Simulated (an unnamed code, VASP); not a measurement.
**Cross-check of MnS between VASP and the unnamed code**

Wanted: the spread between two codes on one cell, functional and k mesh. The cell is taken from a series of runs on this material, whose earlier steps may have relaxed, scaled, displaced or heated it; both programs get it as it stands.

Calculated with the unnamed code; plane waves, with VASP 6.6.1 beside it; HSE06.

**1. The structure**

It takes space group Fm-3m (No. 225, cubic). The conventional cell has a = 5.209 Å, b = 5.209 Å, c = 5.209 Å, α = 90.00°, β = 90.00°, γ = 90.00°. Nearest to Mn lie 6 S at 2.60 Å. Nearest to S lie 6 Mn at 2.60 Å. Farther neighbours and most contacts between anions are not listed.

**2. The unnamed code: single point, HSE06**

The unnamed code runs on its default PAW (the set named soft_2) files.

With cell and atoms fixed, the geometry can't cause a difference; cores, projectors, grids and the points listed under the comparison can.

input.yaml

```yaml
crystal:
  lattice:
    - [0.0, -2.6045, -2.6045]
    - [0.0, 2.6045, -2.6045]
    - [5.209, 0.0, 0.0]
  atoms:
    - { symbol: Mn, position: [0.5, 0.5, 0.5], spin: 4.5 }
    - { symbol: Mn, position: [0.0, 0.0, 0.0], spin: -4.5 }
    - { symbol: S, position: [0.5, 0.5, 0.0] }
    - { symbol: S, position: [0.0, 0.0, 0.5] }
magnetization:
  spin_polarized: true
kpoints:
  mp_grid: { grid: [6, 6, 5] }
hamiltonian:
  xc: hse06
scf:
  occupations: { method: fermi_dirac, width: 0.05 }
output:
  eigenvalues: true
```

Command:

```bash
dft run input.yaml --threads 4 --pin off --max-ram 8192MiB --backend cpu --events-out ev --progress --plain --runs-dir out
```

Numbers of over 12 decimals in the logs are rounded to 6 here.

Output:

```text
Engine: dft, aarch64-unknown-linux-gnu
Pseudopotentials: kind: paw
Pseudopotential: Mn, paw, valence charge 15, recommended cutoff 420 eV (normal), Mn.paw
Pseudopotential: S, paw, valence charge 6, recommended cutoff 420 eV (normal), S.paw
Functional definition: HSE06
  parameter a = 0.25
  parameter omega = 0.11/bohr
  exchange = pbe_x - a*pbe_x_sr(omega) + a*exact_x_sr(omega)
  correlation = pbe_c
Crystal: 4 atoms, lattice volume = 70.670 Å³
Basis set: ecut = 420 eV, 1393 PW (Γ)
Bands: 31, of which v1, the nominal top of the filled ones, is band 21 counted from 1 (20 counted from 0)
Symmetry: 16 space group operations
Space group: P4/mmm (ITA 123), of the structure as read, at distance tolerance 4.1e-5 Å
Magnetic group: BNS 123.350 (UNI 1010), of the structure as read, at distance tolerance 4.1e-5 Å
k-points: 30 of 180
Non-local potential: Mn, projectors of the file, l = 0: 3, l = 1: 2, l = 2: 3, l = 3: 1
Non-local potential: S, projectors of the file, l = 0: 2, l = 1: 2, l = 2: 2
PAW form: soft (Blöchl's): semilocal exchange-correlation on the pseudo side does not see the compensation charge
PAW frozen core: Mn, regenerated for the run's functional, and the local potential with it (the file was generated under x = pbe(κ = 0.804, μ = 0.219515), c = pbe(β = 0.066725))
PAW frozen core: S, regenerated for the run's functional, and the local potential with it (the file was generated under x = pbe(κ = 0.804, μ = 0.219515), c = pbe(β = 0.066725))
PAW one-centre angular grid: Mn, 590 points (default); XC on 64 Gauss nodes
PAW one-centre angular grid: S, 110 points (default); XC on 64 Gauss nodes
Initial density: superposition of atomic densities (chi_scale 0.1, normalization cell, long waves kept (reshape's long-wave potential 0.00 eV rms))
Starting moments: Σ|m| = 9 μB on 2 of 4 sites
Starting magnetic order: antiferromagnet; a translation exchanges its spin sublattices: spin-degenerate at every k-point
Initial wavefunctions: pseudopotential atomic-orbital guess
Functional: x = pbe(κ = 0.804, μ = 0.219515), c = pbe(β = 0.066725), warm-up for x = pbe(κ = 0.804, μ = 0.219515) + 0.25 (exact − pbe) at short range (hse, ω = 0.207870 Å⁻¹), c = pbe(β = 0.066725); HSE06 as pw.x's `hse` composes it (authors' and Libxc's form: `xc: wpbeh`)
the translation (0.5, 0.5, 0.5) carries every atom to within crystal.symmetry.tolerance of an atom of its element with the starting moment reversed, but both spin channels are solved: under a hybrid functional one channel is solved only on norm-conserving pseudopotentials (hamiltonian.pseudopotentials.kind)
iter 1 solved again at ethr=3.83e-2 eV; its pass at ethr=1.00e-1 eV (dr2=1.61e1 eV) is discarded
SCF iter   1: F=—  HF=-9605.085917 eV  |F-HF|=—  |Δ(HF+E_count)|=         —  Δρ=8.00e-2 (↑8.00e-2 ↓8.00e-2)  dr2=1.59e1  dr2_m=6.13e-1  M=0.000 μB ∫|m|=7.742 μB  β_m=0.30  ethr=3.83e-2  ⟨swp⟩=2.1  Hψ=9039  notcnv=0
preconditioner: auto → Kerker (q_TF=auto, 2.502 Å⁻¹)  [metal: Δε(μ)=0.009 eV  Ē_g=8.166 eV  σ=0.050 eV  W_gap=0.05  n_scr=20 (ndim 8)  ℏωp=22.5 eV  f_vac=0.000  D(μ)=3.61/eV (n_scr^D=36)]
spin=Collinear: Kerker preconditioning applied to the charge; magnetization (m = ρ↑ − ρ↓) channel mixes plain (no charge-response kernel on spin).
iter 2 solved again at ethr=1.16e-3 eV; its pass at ethr=3.80e-2 eV (dr2=4.88e-1 eV) is discarded
SCF iter   2: F=—  HF=-9603.304687 eV  |F-HF|=—  |Δ(HF+E_count)|=    1.78e0  Δρ=1.67e-2 (↑1.67e-2 ↓1.67e-2)  dr2=3.12e-1  dr2_m=1.01e-1  M=0.000 μB ∫|m|=8.827 μB  β_m=1.00  ethr=1.16e-3  ⟨swp⟩=5.4  Hψ=9089  notcnv=0  defer=13
eigensolver tolerance schedule: the retry pair's looser diagonalisation over-reported the residual by 0.56 of it (diagonalisation noise at 0.59 of the residual, at the tolerance the schedule requests for it); recorded, not acted on — ethr = c·dr2/N_el stays at c = 1.0e-1
SCF iter   3: F=—  HF=-9603.574212 eV  |F-HF|=—  |Δ(HF+E_count)|=   2.70e-1  Δρ=9.55e-3 (↑9.54e-3 ↓9.55e-3)  dr2=1.33e-1  dr2_m=2.05e-2  M=0.000 μB ∫|m|=9.046 μB  β_m=1.00  ethr=7.44e-4  ⟨swp⟩=3.4  Hψ=4240  notcnv=0
SCF iter   4: F=—  HF=-9603.643965 eV  |F-HF|=—  |Δ(HF+E_count)|=   6.98e-2  Δρ=3.81e-3 (↑3.79e-3 ↓3.81e-3)  dr2=5.52e-3  dr2_m=5.72e-3  M=0.000 μB ∫|m|=9.154 μB  β_m=0.30  ethr=3.17e-4  ⟨swp⟩=4.4  Hψ=5597  notcnv=0  defer=10
Mixer restart at iter 4: flushing history
spin-set hold released at iteration 4 (site moments contracting): the magnetisation degrees of freedom join the quasi-Newton model from the next iteration; the mixer history was flushed
SCF iter   5: F=—  HF=-9603.673248 eV  |F-HF|=—  |Δ(HF+E_count)|=   2.93e-2  Δρ=2.75e-3 (↑2.75e-3 ↓2.74e-3)  dr2=9.70e-3  dr2_m=2.45e-3  M=0.000 μB ∫|m|=9.173 μB  β_m=0.60  ethr=1.31e-5  ⟨swp⟩=4.3  Hψ=5248  notcnv=0  defer=7
[...]
SCF iter   8: F=—  HF=-9603.709645 eV  |F-HF|=—  |Δ(HF+E_count)|=   3.64e-4  Δρ=3.09e-4 (↑2.31e-4 ↓3.09e-4)  dr2=2.10e-4  dr2_m=3.71e-6  M=-0.000 μB ∫|m|=9.193 μB  β_m=0.69  ethr=6.46e-7  ⟨swp⟩=3.3  Hψ=3944  notcnv=0  defer=4
SCF iter   9: F=—  HF=-9603.709637 eV  |F-HF|=—  |Δ(HF+E_count)|=   7.85e-6  Δρ=1.58e-4 (↑1.58e-4 ↓1.55e-4)  dr2=7.02e-5  dr2_m=9.95e-7  M=0.000 μB ∫|m|=9.193 μB  β_m=0.62  ethr=5.01e-7  ⟨swp⟩=3.1  Hψ=3406  notcnv=0  defer=3
[...]
Initial wavefunctions: those handed on with the density
Functional: x = pbe(κ = 0.804, μ = 0.219515) + 0.25 (exact − pbe) at short range (hse, ω = 0.207870 Å⁻¹), c = pbe(β = 0.066725); HSE06 as pw.x's `hse` composes it (authors' and Libxc's form: `xc: wpbeh`)
Exchange kernel: α = 0.2500, screened, ω = 0.2079 Å⁻¹, Wigner–Seitz truncation, v(0) = 1046.5918 eV·Å³, q-mesh 6×6×5, nearest image of the exchange supercell L = 22.10 Å, pair-density grid 18×18×24, without the augmentation charges, whose exchange is taken in its separable form by FFT convolution over the k-point mesh (sized by the pseudopotential files, 25×25×36 at the most), smooth part of the exact exchange by density-matrix convolution
Frozen-core exchange: fock
[...]
preconditioner: auto → none  [insulator: Δε(μ)=1.354 eV  Ē_g=10.994 eV  σ=0.050 eV  W_gap=1.00  n_scr=20 (ndim 8)  ℏωp=22.5 eV  f_vac=0.000  D(μ)=0.00/eV (n_scr^D=0)]
[...]
SCF iter   3: F=—  HF=-9605.715406 eV  |F-HF|=—  |Δ(HF+E_count)|=   3.10e-2  Δρ=4.75e-3 (↑4.73e-3 ↓4.75e-3)  dr2=3.14e-2  dr2_m=2.75e-3  M=-0.000 μB ∫|m|=9.667 μB  β_m=0.58  ethr=7.57e-5  ⟨swp⟩=4.8  Hψ=6098  notcnv=0
SCF iter   4: F=—  HF=-9605.697951 eV  |F-HF|=—  |Δ(HF+E_count)|=   1.75e-2  Δρ=7.87e-4 (↑7.84e-4 ↓7.87e-4)  dr2=2.16e-3  dr2_m=8.29e-5  M=-0.000 μB ∫|m|=9.660 μB  β_m=0.64  ethr=7.16e-5  ⟨swp⟩=4.0  Hψ=5109  notcnv=0
SCF iter   5: F=—  HF=-9605.697209 eV  |F-HF|=—  |Δ(HF+E_count)|=   7.42e-4  Δρ=5.10e-4 (↑5.10e-4 ↓5.09e-4)  dr2=2.26e-4  dr2_m=1.25e-4  M=-0.000 μB ∫|m|=9.659 μB  β_m=0.59  ethr=4.87e-6  ⟨swp⟩=3.2  Hψ=4384  notcnv=0  defer=2
SCF iter   6: F=-9605.697112 eV  HF=-9605.697144 eV  |F-HF|=3.24e-5  |Δ(HF+E_count)|=   6.52e-5  Δρ=1.43e-4 (↑1.43e-4 ↓1.42e-4)  dr2=4.17e-5  dr2_m=6.21e-6  M=-0.000 μB ∫|m|=9.659 μB  ethr=4.74e-7  ⟨swp⟩=2.8  Hψ=3227  notcnv=0  defer=14
SCF 2 stopped early in 6 iterations: F = -9605.697112 eV  dr2 = 4.17e-5
  greatest PAW one-centre occupation: 1.006 electrons in one spin orbital (limit 2), on the Mn atom at site 1 (counted from 0), in its partial waves of l = 1
hybrid outer 1: dexx = +1.234e-1 eV, tail = 4.60e-4 eV
Exchange kernel: α = 0.2500, screened, ω = 0.2079 Å⁻¹, Wigner–Seitz truncation, v(0) = 1046.5918 eV·Å³, q-mesh 6×6×5, nearest image of the exchange supercell L = 22.10 Å, pair-density grid 18×18×24, without the augmentation charges, whose exchange is taken in its separable form by FFT convolution over the k-point mesh (sized by the pseudopotential files, 25×25×36 at the most), smooth part of the exact exchange by density-matrix convolution
Frozen-core exchange: fock
SCF iter   1: F=—  HF=-9605.695142 eV  |F-HF|=—  |Δ(HF+E_count)|=         —  Δρ=8.91e-5 (↑8.91e-5 ↓8.60e-5)  dr2=6.11e-6  dr2_m=2.85e-6  M=0.000 μB ∫|m|=9.659 μB  β_m=0.30  ethr=5.47e-6  ⟨swp⟩=4.7  Hψ=4239  notcnv=0
preconditioner: auto → none  [insulator: Δε(μ)=1.756 eV  Ē_g=11.165 eV  σ=0.050 eV  W_gap=1.00  n_scr=20 (ndim 8)  ℏωp=22.5 eV  f_vac=0.000  D(μ)=0.00/eV (n_scr^D=0)]
SCF iter   2: F=—  HF=-9605.695157 eV  |F-HF|=—  |Δ(HF+E_count)|=   1.50e-5  Δρ=7.16e-5 (↑7.16e-5 ↓6.99e-5)  dr2=6.07e-6  dr2_m=1.74e-6  M=0.000 μB ∫|m|=9.659 μB  β_m=0.60  ethr=1.21e-8  ⟨swp⟩=4.5  Hψ=5806  notcnv=0  defer=1
iter 3 solved again at ethr=9.01e-10 eV; its pass at ethr=1.21e-8 eV (dr2=3.78e-7 eV) is discarded
SCF iter   3: F=—  HF=-9605.695156 eV  |F-HF|=—  |Δ(HF+E_count)|=   9.68e-7  Δρ=2.05e-5 (↑1.95e-5 ↓2.05e-5)  dr2=4.57e-7  dr2_m=1.56e-7  M=0.000 μB ∫|m|=9.659 μB  β_m=0.60  ethr=9.01e-10  ⟨swp⟩=4.0  Hψ=7743  notcnv=0  defer=13
SCF iter   4: F=—  HF=-9605.695156 eV  |F-HF|=—  |Δ(HF+E_count)|=   6.21e-8  Δρ=8.41e-6 (↑8.41e-6 ↓8.25e-6)  dr2=1.64e-7  dr2_m=1.33e-8  M=0.000 μB ∫|m|=9.659 μB  β_m=0.75  ethr=9.01e-10  ⟨swp⟩=3.4  Hψ=3334  notcnv=0  defer=27
SCF iter   5: F=-9605.695156 eV  HF=-9605.695156 eV  |F-HF|=1.20e-8  |Δ(HF+E_count)|=   5.66e-8  Δρ=3.88e-6 (↑2.10e-6 ↓3.88e-6)  dr2=9.50e-9  dr2_m=2.53e-9  M=0.000 μB ∫|m|=9.659 μB  ethr=3.82e-10  ⟨swp⟩=4.1  Hψ=4449  notcnv=0  defer=18
SCF 3 converged in 5 iterations: F = -9605.695156 eV  dr2 = 9.50e-9
hybrid outer 2: dexx = +8.192e-6 eV, tail = 4.83e-7 eV, Δε = 1.17e-2 eV (about 4.78e-4 eV left of the loop's levels)
this state was not tested for a lower state beside it, because the functional holds exact exchange (a hybrid, or Hartree-Fock), whose exchange loop this test does not read (fock_operator); the stability check (scf.self_checks: high) cannot read this state: a pseudopotential is PAW: the check reads norm-conserving sets alone
hybrid SCF converged: 2 outer / 11 inner (+14 warm-up), last move |dexx| = 8.19e-6 eV, tail = 4.83e-7 eV
Magnetization: 0.0000 μB (21.0000 up, 21.0000 down)
Absolute magnetization: 9.6587 μB (∫|ρ↑−ρ↓|, with the PAW one-centre terms)
Spin contamination: 4.9874 ħ² per cell (⟨S²⟩ above its minimum at these occupations)
Per-site moments (μB) at R_I (Å): [(4.490753, 1.074356), (-4.490749, 1.074356), (-0.049311, 1.074356), (0.049315, 1.074356)]
Free energy (F): -9605.695156 eV
Frozen-core exchange: fock
Harris-Foulkes:  -9605.695156 eV  (|F-HF|=1.20e-8)
Internal energy: -9605.695156 eV  (E = F + TS)
E sigma→0 (E₀):  -9605.695156 eV
Fermi energy:    10.447664 eV
--- Per-component energies (eV) ---
  E_band       = -699.891966
  E_kinetic    = 811.633482
  E_local      = -4913.203710  (includes V_loc(G=0)·N_el)
  E_nonlocal   = 567.425676
  E_hartree    = 2016.781618
  E_xc         = -333.584185
  E_vxc        = -365.620065  (∫ρ·V_xc dr)
  E_exx        = -156.926999  (= α·E_x^exact, valence–valence)
  E_paw        = -3747.012848  (= ΣΔE_a)
  E_vpaw       = -519.847125  (= ΣTr[D̂ρ^β])
  E_aug_tail   = -0.000016  (compensation charges beyond the density's cutoff)
  E_ewald      = -3850.228351
  E_core_change = -0.579823  (= ΣΔE_core)
  E_smearing   = -0.000000  (= −TS)
  E_closure    = -0.000000  (closes the sum)
  Σ components = -9605.695156   (vs F -9605.695156, Δ=1.82e-12)
--- Band table (eV; the first three rows and the last of 60) ---
  k-point 0 ↑: bands = [... 17 lower, 6.3233, 8.0959, 8.1008, 8.1008, 11.3218, 11.8785, 12.5837, 13.0859, ... 6 higher]
  k-point 1 ↑: bands = [... 17 lower, 6.4928, 7.6821, 7.9528, 7.9528, 11.3268, 12.4725, 12.5828, 13.2983, ... 6 higher]
  k-point 2 ↑: bands = [... 17 lower, 6.8118, 7.3588, 7.6571, 7.6571, 11.3352, 12.5813, 13.3472, 13.6533, ... 6 higher]
  k-point 29 ↓: bands = [... 17 lower, 5.5882, 6.0008, 6.0008, 6.8682, 12.9793, 12.9793, 13.0110, 13.7221, ... 6 higher]
```

Elapsed: 46 s, on 4 threads of Arm Neoverse V1, shared host; peak memory 2.4 GiB.

(Continued in part 2 of 2.)

[Lines on the potential files, build, host, timing and source positions are cut from VASP's logs without a mark.]

[Logs are printed without paths, hosts, clocks, repeated set-up lines and the standing remarks that a program may print on its own settings, such as how far it seeks lower states.]

[Hosts, paths, dates, database ids (printed as entryN), source tags and the programs' standing remarks are cut or masked in the printed files.]

[VASP runs that did not converge can be left out without a line of their own.]
